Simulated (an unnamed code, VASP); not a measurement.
# Cross-check of AlCo between VASP and the unnamed code

One calculation is typed for both programs; each brings its own data sets. How far apart do they land? The cell is taken from a series of runs on this material, whose earlier steps may have relaxed, scaled, displaced or heated it; both programs get it as it stands.

Main program and level: unnamed code; plane waves, with VASP 6.6.1 beside it; LDA.

## (1) The structure

The structure is tetragonal, space group P4/mmm (No. 123). The conventional cell has a = 2.826 Å, b = 2.826 Å, c = 2.682 Å, α = 90.00°, β = 90.00°, γ = 90.00°. Nearest to Al lie 8 Co at 2.41 Å and 2 Al at 2.68 Å. Co has 8 Al at 2.41 Å and 2 Co at 2.68 Å nearest. Farther neighbours are not listed.

Structure file:

```cif
data_structure
_symmetry_space_group_name_H-M 'P 1'
_symmetry_Int_Tables_number 1
_cell_length_a 2.8263
_cell_length_b 2.8263
_cell_length_c 2.6816
_cell_angle_alpha 90.000
_cell_angle_beta 90.000
_cell_angle_gamma 90.000
_cell_volume 21.42
loop_
_atom_site_label
_atom_site_type_symbol
_atom_site_fract_x
_atom_site_fract_y
_atom_site_fract_z
_atom_site_occupancy
Al1 Al 0.00000 0.00000 0.00000 1
Co2 Co 0.50000 0.50000 0.50000 1
```

## (2) VASP: zone-centre phonons, LDA

Second derivatives magnify differences that forces hide, and they need a tight electronic threshold.

Lines of VASP's logs that name or quote its potential files are left out.

File INCAR:

```
SYSTEM = AlCo
PREC = Accurate
ENCUT = 600
EDIFF = 1E-08
NELM = 120
ISMEAR = 1
SIGMA = 0.2
LREAL = .FALSE.
ALGO = Normal
GGA = CA
NBANDS = 12
LASPH = .TRUE.
LORBIT = 11
LWAVE = .FALSE.
LCHARG = .FALSE.
ISIF = 2
IBRION = 8
GGA_COMPAT = .FALSE.
KPAR = 2
```

File POSCAR:

```
AlCo
1.0
    2.8262503361      0.0000000000      0.0000000000
    0.0000000000      2.8262503361      0.0000000000
    0.0000000000      0.0000000000      2.6816008429
Al Co
1 1
Direct
    0.0000000000      0.0000000000      0.0000000000
    0.5000000000      0.5000000000      0.5000000000
```

File KPOINTS:

```
Automatic mesh
0
Gamma
16 16 16
0 0 0
```

Potentials, in the order of the species: Al and Co (LDA family, release 64).

Started as:

```console
mpirun -np 2 vasp_std
```

Numbers of over 12 decimals in the logs are rounded to 6 here.

What it wrote:

```text
[banner, memory and clock lines left out]
running    2 mpi-ranks, on    1 nodes
 distrk:  each k-point on    1 cores,    2 groups
 distr:  one band on    1 cores,    1 groups

 POSCAR found type information on POSCAR AlCo
 POSCAR found :  2 types and       2 ions
 LDA part: xc-table for (Slater(with rela. corr.)+CA(PZ))
 , standard interpolation
 POSCAR, INCAR and KPOINTS ok, starting setup
 FFT: planning ... GRIDC
 FFT: planning ... GRID_SOFT
 FFT: planning ... GRID
 WAVECAR not read
 entering main loop
       N       E                     dE             d eps       ncg     rms          rms(c)
DAV:   1     0.397248302123E+02    0.39725E+02   -0.59457E+03  9816   0.123E+03
DAV:   2    -0.135564985765E+02   -0.53281E+02   -0.49135E+02  9988   0.195E+02
DAV:   3    -0.153130727838E+02   -0.17566E+01   -0.17391E+01 11680   0.417E+01
DAV:   4    -0.153387311613E+02   -0.25658E-01   -0.25649E-01 10976   0.450E+00
DAV:   5    -0.153395028316E+02   -0.77167E-03   -0.77164E-03 11752   0.863E-01    0.130E+01
DAV:   6    -0.174341681534E+02   -0.20947E+01   -0.54176E+01 10856   0.104E+02    0.159E+01
DAV:   7    -0.137313965709E+02    0.37028E+01   -0.25379E+01 10932   0.669E+01    0.202E+00
DAV:   8    -0.136892447285E+02    0.42152E-01   -0.18354E-01 10640   0.354E+00    0.110E+00
DAV:   9    -0.136749102941E+02    0.14334E-01   -0.20683E-02 13472   0.184E+00    0.285E-01
DAV:  10    -0.136744399599E+02    0.47033E-03   -0.37682E-04 10936   0.162E-01    0.137E-01
DAV:  11    -0.136744240908E+02    0.15869E-04   -0.16452E-05 12120   0.335E-02    0.927E-03
DAV:  12    -0.136744230957E+02    0.99512E-06   -0.17744E-06 12000   0.122E-02    0.638E-03
DAV:  13    -0.136744230365E+02    0.59223E-07   -0.16520E-07 11448   0.309E-03    0.177E-03
DAV:  14    -0.136744230344E+02    0.20627E-08   -0.11396E-08  7012   0.149E-03
   1 F= -.13674423E+02 E0= -.13674060E+02  d E =-.108799E-02
 Linear response reoptimize wavefunctions to high precision
DAV:   1    -0.136744230343E+02    0.57071E-10   -0.14352E-09  8480   0.338E-04
DAV:   2    -0.136744230344E+02   -0.12506E-10   -0.11933E-10  5576   0.122E-04
 Linear response DOF=           4
 Linear response progress:
  Degree of freedom:   1/  4
       N       E                     dE             d eps       ncg     rms          rms(c)
RMM:   1    -0.651031949581E-02   -0.65103E-02    0.20815E-03 38423   0.689E-01
RMM:   2    -0.612760145165E-02    0.38272E-03   -0.33168E-05 25406   0.265E-01    0.667E-02
RMM:   3    -0.610216419096E-02    0.25437E-04   -0.16690E-04 28325   0.102E-01    0.317E-02
RMM:   4    -0.617897724743E-02   -0.76813E-04   -0.54106E-05 28284   0.555E-02    0.640E-03
RMM:   5    -0.618530113597E-02   -0.63239E-05   -0.37082E-06 29061   0.136E-02    0.269E-03
RMM:   6    -0.618672479809E-02   -0.14237E-05   -0.20230E-07 26757   0.463E-03    0.143E-03
RMM:   7    -0.618686998579E-02   -0.14519E-06   -0.37367E-08 26037   0.268E-03    0.540E-04
RMM:   8    -0.618682338937E-02    0.46596E-07   -0.12721E-08 31098   0.757E-04    0.313E-04
RMM:   9    -0.618701692367E-02   -0.19353E-06   -0.15575E-09 31771   0.197E-04    0.227E-05
RMM:  10    -0.618699762015E-02    0.19304E-07   -0.20559E-10 31641   0.481E-05    0.196E-05
RMM:  11    -0.618700713303E-02   -0.95129E-08   -0.20327E-10 31019   0.144E-05    0.347E-06
 first order change of Fermi-energy   0.11282E-03
 force on displaced ion       1 direction 1 :  -8.747   0.000   0.000
 Linear response progress:
  Degree of freedom:   2/  4
       N       E                     dE             d eps       ncg     rms          rms(c)
RMM:   1    -0.544042799559E-02   -0.54404E-02   -0.39982E-04 20936   0.593E-01
RMM:   2    -0.520990915439E-02    0.23052E-03   -0.10376E-04 14435   0.203E-01    0.559E-02
RMM:   3    -0.520162583273E-02    0.82833E-05   -0.83390E-05 15733   0.732E-02    0.286E-02
RMM:   4    -0.526967776910E-02   -0.68052E-04   -0.38581E-05 15689   0.461E-02    0.529E-03
RMM:   5    -0.527432961359E-02   -0.46518E-05   -0.25779E-06 16147   0.113E-02    0.213E-03
RMM:   6    -0.527589469993E-02   -0.15651E-05   -0.94508E-08 15975   0.278E-03    0.740E-04
RMM:   7    -0.527598600135E-02   -0.91301E-07   -0.15612E-08 14915   0.139E-03    0.473E-04
RMM:   8    -0.527610580297E-02   -0.11980E-06   -0.31141E-09 17419   0.426E-04    0.247E-04
RMM:   9    -0.527624238990E-02   -0.13659E-06   -0.28462E-10 17171   0.127E-04    0.130E-05
RMM:  10    -0.527623492046E-02    0.74694E-08    0.26635E-11 17364   0.383E-05    0.152E-05
 first order change of Fermi-energy  -0.13796E-04
 force on displaced ion       1 direction 3 :  -0.000   0.000  -8.627
 Linear response progress:
  Degree of freedom:   3/  4
       N       E                     dE             d eps       ncg     rms          rms(c)
RMM:   1    -0.170205796911E+00   -0.17021E+00   -0.10559E-01 25982   0.262E+00
RMM:   2    -0.169782453798E+00    0.42334E-03   -0.28987E-03 26208   0.569E-01    0.164E-01
RMM:   3    -0.169754075066E+00    0.28379E-04   -0.20964E-04 27598   0.118E-01    0.971E-02
RMM:   4    -0.170135296974E+00   -0.38122E-03   -0.17430E-04 29441   0.977E-02    0.773E-03
RMM:   5    -0.170114711429E+00    0.20586E-04   -0.58726E-06 30234   0.231E-02    0.461E-03
RMM:   6    -0.170106813784E+00    0.78976E-05   -0.42273E-07 27229   0.773E-03    0.338E-03
RMM:   7    -0.170089273628E+00    0.17540E-04   -0.10233E-07 27610   0.408E-03    0.401E-04
RMM:   8    -0.170085764624E+00    0.35090E-05   -0.18634E-08 31675   0.109E-03    0.112E-04
RMM:   9    -0.170085346303E+00    0.41832E-06   -0.21871E-09 31227   0.313E-04    0.277E-05
RMM:  10    -0.170085359490E+00   -0.13187E-07   -0.61268E-10 32989   0.864E-05    0.150E-05
RMM:  11    -0.170085322726E+00    0.36763E-07   -0.69387E-10 31854   0.326E-05    0.138E-06
RMM:  12    -0.170085313111E+00    0.96151E-08   -0.66046E-10 32733   0.162E-05    0.789E-07
 first order change of Fermi-energy   0.13146E-02
 force on displaced ion       2 direction 1 :  -8.744   0.000   0.000
 Linear response progress:
  Degree of freedom:   4/  4
       N       E                     dE             d eps       ncg     rms          rms(c)
RMM:   1    -0.168432560442E+00   -0.16843E+00   -0.10256E-01 14519   0.264E+00
RMM:   2    -0.168480795027E+00   -0.48235E-04   -0.29337E-03 14570   0.553E-01    0.168E-01
RMM:   3    -0.168338537682E+00    0.14226E-03   -0.19949E-04 15313   0.120E-01    0.101E-01
RMM:   4    -0.168638651176E+00   -0.30011E-03   -0.25465E-04 16150   0.120E-01    0.824E-03
RMM:   5    -0.168621574958E+00    0.17076E-04   -0.70762E-06 16609   0.276E-02    0.633E-03
RMM:   6    -0.168610901104E+00    0.10674E-04   -0.31213E-07 15266   0.616E-03    0.511E-03
RMM:   7    -0.168576975170E+00    0.33926E-04   -0.33128E-07 15129   0.623E-03    0.581E-04
RMM:   8    -0.168575643236E+00    0.13319E-05   -0.46150E-08 17220   0.170E-03    0.417E-04
RMM:   9    -0.168578685804E+00   -0.30426E-05   -0.11962E-08 16360   0.947E-04    0.131E-04
RMM:  10    -0.168577583770E+00    0.11020E-05   -0.18753E-09 17146   0.306E-04    0.255E-05
RMM:  11    -0.168577685081E+00   -0.10131E-06   -0.39751E-10 17901   0.709E-05    0.861E-06
RMM:  12    -0.168577750179E+00   -0.65099E-07   -0.36007E-10 17634   0.316E-05    0.252E-06
RMM:  13    -0.168577738628E+00    0.11552E-07   -0.33373E-10 17486   0.151E-05    0.877E-07
RMM:  14    -0.168577733479E+00    0.51486E-08   -0.33660E-10 16477   0.107E-05    0.167E-07
 first order change of Fermi-energy   0.24894E-02
 force on displaced ion       2 direction 3 :  -0.000   0.000  -8.628
 Linear response finished
```

Parts of OUTCAR (step 2):

```text
ion  position               nearest neighbor table
   1  0.000  0.000  0.000-   2 2.41   2 2.41   2 2.41   2 2.41   2 2.41   2 2.41   2 2.41   2 2.41

  LATTYP: Found a simple tetragonal cell.
 ALAT       =     2.8262503361
 C/A-ratio  =     0.9488192920

 Subroutine GETGRP returns: Found 16 space group operations
 (whereof 16 operations were pure point group operations)

The static configuration has the point symmetry D_4h.

 Found    405 irreducible k-points:

   k-points           NKPTS =    405   k-points in BZ     NKDIM =    405   number of bands    NBANDS=     12

   dimension x,y,z NGX =    24 NGY =   24 NGZ =   24
   dimension x,y,z NGXF=    48 NGYF=   48 NGZF=   48

   ENCUT  =  600.0 eV  44.10 Ry    6.64 a.u.   5.64  5.64  5.36*2*pi/ulx,y,z

   NELECT =      12.0000    total number of electrons

 k-points in reciprocal lattice and weights: Automatic mesh
   0.00000000  0.00000000  0.00000000       0.000
   0.06250000  0.00000000  0.00000000       0.001
   0.12500000  0.00000000  0.00000000       0.001
   0.18750000  0.00000000  0.00000000       0.001
   0.25000000  0.00000000  0.00000000       0.001
   0.31250000  0.00000000  0.00000000       0.001
   0.37500000  0.00000000  0.00000000       0.001
   0.43750000  0.00000000  0.00000000       0.001
   0.50000000  0.00000000  0.00000000       0.000
[...]
0.50000000  0.43750000  0.50000000       0.001
   0.50000000  0.50000000  0.50000000       0.000

 average (electrostatic) potential at core
       1 -66.3535       2 -76.7297

  Total        0.0478981      0.0478981      1.7566992      0.0000000     -0.0000000      0.0000000
  in kB        3.5827280      3.5827280    131.3991598      0.0000000     -0.0000000      0.0000000
  external PRESSURE =      46.1882053 kB  Pullay stress =       0.0000000 kB

  energy-cutoff  :      600.00
  volume of cell :       21.42
      direct lattice vectors                 reciprocal lattice vectors
     2.826250336  0.000000000  0.000000000     0.353825699  0.000000000  0.000000000
     0.000000000  2.826250336  0.000000000     0.000000000  0.353825699  0.000000000
     0.000000000  0.000000000  2.681600843     0.000000000  0.000000000  0.372911577

 POSITION                                       TOTAL-FORCE (eV/Angst)
 -----------------------------------------------------------------------------------
      0.00000      0.00000      0.00000         0.000000      0.000000      0.000000
      1.41313      1.41313      1.34080         0.000000      0.000000      0.000000
 -----------------------------------------------------------------------------------
    total drift:                                0.000000     -0.000000     -0.000000

 Eigenvectors and eigenvalues of the dynamical matrix
 ----------------------------------------------------

   1 f  =   10.746916 THz    67.524868 2PiTHz  358.478547 cm-1    44.445655 meV
             X         Y         Z           dx          dy          dz
      0.000000  0.000000  0.000000    -0.828272   -0.000000   -0.000000
      1.413125  1.413125  1.340800     0.560326    0.000000   -0.000000

   2 f  =   10.746916 THz    67.524868 2PiTHz  358.478547 cm-1    44.445655 meV
             X         Y         Z           dx          dy          dz
      0.000000  0.000000  0.000000     0.000000   -0.828272    0.000000
      1.413125  1.413125  1.340800    -0.000000    0.560326   -0.000000

   3 f  =   10.673833 THz    67.065670 2PiTHz  356.040739 cm-1    44.143406 meV
             X         Y         Z           dx          dy          dz
      0.000000  0.000000  0.000000    -0.000000    0.000000    0.828214
      1.413125  1.413125  1.340800     0.000000   -0.000000   -0.560411

   4 f/i=    0.000165 THz     0.001038 2PiTHz    0.005511 cm-1     0.000683 meV
             X         Y         Z           dx          dy          dz
      0.000000  0.000000  0.000000    -0.000000    0.000000    0.560411
      1.413125  1.413125  1.340800     0.000000    0.000000    0.828214

   5 f/i=    0.000946 THz     0.005941 2PiTHz    0.031539 cm-1     0.003910 meV
             X         Y         Z           dx          dy          dz
      0.000000  0.000000  0.000000    -0.554171    0.082820   -0.000000
      1.413125  1.413125  1.340800    -0.819175    0.122425   -0.000000

   6 f/i=    0.000946 THz     0.005941 2PiTHz    0.031539 cm-1     0.003910 meV
             X         Y         Z           dx          dy          dz
      0.000000  0.000000  0.000000     0.082820    0.554171   -0.000000
      1.413125  1.413125  1.340800     0.122425    0.819175   -0.000000

 ELASTIC MODULI CONTR FROM IONIC RELAXATION (kBar)
 Direction    XX          YY          ZZ          XY          YZ          ZX
 --------------------------------------------------------------------------------
 XX           0.0000      0.0000      0.0000      0.0000      0.0000      0.0000
 YY           0.0000      0.0000      0.0000      0.0000      0.0000      0.0000
 ZZ           0.0000      0.0000      0.0000      0.0000      0.0000      0.0000
 XY           0.0000      0.0000      0.0000      0.0000      0.0000      0.0000
 YZ           0.0000      0.0000      0.0000      0.0000      0.0000      0.0000
 ZX           0.0000      0.0000      0.0000      0.0000      0.0000      0.0000
 --------------------------------------------------------------------------------
```

This run has no spin polarisation, so a moment on Co, if there is one, isn't seen.

(Continued in part 2 of 2.)

[Lines on the potential files, build, host, timing and source positions are cut from VASP's logs without a mark.]

[Logs are printed without paths, hosts, clocks, repeated set-up lines and the standing remarks that a program may print on its own settings, such as how far it seeks lower states.]

[Hosts, paths, dates, database ids (printed as entryN), source tags and the programs' standing remarks are cut or masked in the printed files.]

[VASP runs that did not converge can be left out without a line of their own.]
